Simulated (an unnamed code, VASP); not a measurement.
# Cross-check of Sn between VASP and the unnamed code, part 3 of 3

Aim: how closely do two programs agree when they are given the same cell, functional and k mesh? The structure shown is the end of the unnamed-code relaxation below.

VASP 6.6.1 and the unnamed code.

So far: Starting point; the unnamed code: relaxation, r2SCAN; VASP: single point, r2SCAN.

**3. VASP: single point, r2SCAN (continued)**

Level of this step: r2SCAN; plane waves and PAW (Sn_d) (VASP).

Numbers of over 12 decimals in the logs are rounded to 6 here.

OUTCAR, selected parts (step 3):

```text
ion  position               nearest neighbor table
   1  0.499  0.499  0.501-   2 2.84   2 2.84   2 2.84   2 2.84
   2  0.751  0.751  0.749-   1 2.84   1 2.84   1 2.84   1 2.84

  LATTYP: Found a body centered orthorhombic cell.
 ALAT       =     4.5977420332
 B/A-ratio  =     1.0104816038
 C/A-ratio  =     1.4348446468

 Subroutine GETGRP returns: Found  4 space group operations
 (whereof  2 operations were pure point group operations)

The static configuration has the point symmetry C_1h.
 The point group associated with its full space group is C_2h.

   k-points           NKPTS =   1728   k-points in BZ     NKDIM =   1728   number of bands    NBANDS=     20

   dimension x,y,z NGX =    36 NGY =   36 NGZ =   36
   dimension x,y,z NGXF=    72 NGYF=   72 NGZF=   72

   ENCUT  =  550.0 eV  40.42 Ry    6.36 a.u.   8.88  8.88  8.79*2*pi/ulx,y,z

   NELECT =      28.0000    total number of electrons

 k-points in reciprocal lattice and weights: Points of the shifted mesh
   0.04166667  0.04166667  0.04166667       0.001
   0.04166667  0.04166667  0.12500000       0.001
   0.04166667  0.04166667  0.20833333       0.001
   0.04166667  0.04166667  0.29166667       0.001
   0.04166667  0.04166667  0.37500000       0.001
   0.04166667  0.04166667  0.45833333       0.001
   0.04166667  0.04166667  0.54166667       0.001
   0.04166667  0.04166667  0.62500000       0.001
   0.04166667  0.04166667  0.70833333       0.001
[...]
0.95833333  0.95833333  0.87500000       0.001
   0.95833333  0.95833333  0.95833333       0.001

 average (electrostatic) potential at core
       1-107.3118       2-107.3118

 E-fermi :   5.2508

 k-point     1 :       0.0417    0.0417    0.0417
  band No.  band energies     occupation
    ...
     10     -16.7070      2.00000
     11      -5.6487      2.00000
     12       4.3047      2.00000
     13       5.2004      2.00000
     14       5.2098      1.99989
     15       5.5410      0.00000
     16       7.4796      0.00000
     17       7.5443      0.00000
     18       7.5784      0.00000
     19      10.7229      0.00000
    ...

 k-point     2 :       0.0417    0.0417    0.1250
  band No.  band energies     occupation
    ...
     10     -16.6973      2.00000
     11      -5.5553      2.00000
     12       3.4021      2.00000
     13       4.8110      2.00000
     14       5.1326      2.00000
     15       5.9658      0.00000
     16       7.5809      0.00000
     17       7.6878      0.00000
     18       8.1870      0.00000
     19      11.1862      0.00000
    ...

 k-point     3 :       0.0417    0.0417    0.2083
  band No.  band energies     occupation
    ...
     10     -16.6856      2.00000
     11      -5.3271      2.00000
     12       2.1377      2.00000
     13       4.4413      2.00000
     14       4.8584      2.00000
     15       5.9735      0.00000
     16       7.9428      0.00000
     17       8.1603      0.00000
     18       9.0835      0.00000
     19      11.8906      0.00000
    ...

  Total        0.1110097      0.1110097     -0.0392733      0.1504285     -0.0029305     -0.0029306
  in kB        2.5242609      2.5242609     -0.8930402      3.4206107     -0.0666376     -0.0666387
  external PRESSURE =       1.3851605 kB  Pullay stress =       0.0000000 kB

  energy-cutoff  :      550.00
  volume of cell :       70.46
      direct lattice vectors                 reciprocal lattice vectors
    -0.017038343  3.268132912  3.298522772    -0.152199067  0.152199067  0.151583007
     3.268132912 -0.017038343  3.298522772     0.152199067 -0.152199067  0.151583007
     3.251094570  3.251094570  0.000000000     0.153794357  0.153794357 -0.151583007

 POSITION                                       TOTAL-FORCE (eV/Angst)
 -----------------------------------------------------------------------------------
      3.25090      3.25090      3.29304        -0.000005     -0.000005      0.000363
      4.87684      4.87684      4.95326         0.000005      0.000005     -0.000363
 -----------------------------------------------------------------------------------
    total drift:                               -0.000000     -0.000000     -0.000000

  FREE ENERGIE OF THE ION-ELECTRON SYSTEM (eV)
  ---------------------------------------------------
  free  energy   TOTEN  =       -49.4954996540 eV

  energy  without entropy=      -49.4954996426  energy(sigma->0) =      -49.49549965

 total charge
# of ion       s       p       d       tot
------------------------------------------
    1        1.128   1.248   9.961  12.338
    2        1.128   1.248   9.961  12.338
--------------------------------------------------
tot          2.257   2.496  19.922  24.675

[... 3 further parts left out ...]
```

The run ends at a pressure of 0.14 GPa, with forces up to 3.6e-4 eV/Å.

**4. Side by side**

Known differences besides the potentials themselves: VASP keeps PBE cores, the unnamed code makes them for the functional; the cutoff is 500 eV in the unnamed code and 550 eV in VASP; the unnamed code's pressure holds a Pulay correction, VASP's none. Total energies have different zeros and are not compared.

Compared:

| quantity | unnamed code | VASP | difference |
| --- | --- | --- | --- |
| pressure (GPa) | 0.23 | 0.14 | +0.09 |
| gap on the k mesh (eV) | 0.084 | 0.082 | +0.002 |

A gap on the mesh is an upper bound, since the band edges may lie between its points.

**5. Outcome**

```
difference in gap on the k mesh (single point, r2SCAN) : 0.0022 eV
```

**Reading.** The difference in gap on the k mesh is 0.0022 eV (single point, r2SCAN), within the 0.08 eV picked in this series as the mark of a large difference. Such differences can come from data sets, numerical settings and the points named under the comparisons, not from the functional's error against experiment.

What the underlying runs cost (r2SCAN, Sn, 2 atoms, k-mesh 12×12×12), on shared hosts:

| program | run | cutoff | hardware | wall time |
| --- | --- | --- | --- | --- |
| VASP | SCF | 550 eV | 2 MPI ranks of Intel Xeon Platinum 8488C (Sapphire Rapids) | not given |
| unnamed code | cell relaxation | 500 eV | 4 threads of AMD EPYC 7B13 (Zen 3) | 75 s |

[Lines on the potential files, build, host, timing and source positions are cut from VASP's logs without a mark.]

[Logs are printed without paths, hosts, clocks, repeated set-up lines and the standing remarks that a program may print on its own settings, such as how far it seeks lower states.]

[Hosts, paths, dates, database ids (printed as entryN), source tags and the programs' standing remarks are cut or masked in the printed files.]

[VASP runs that did not converge can be left out without a line of their own.]
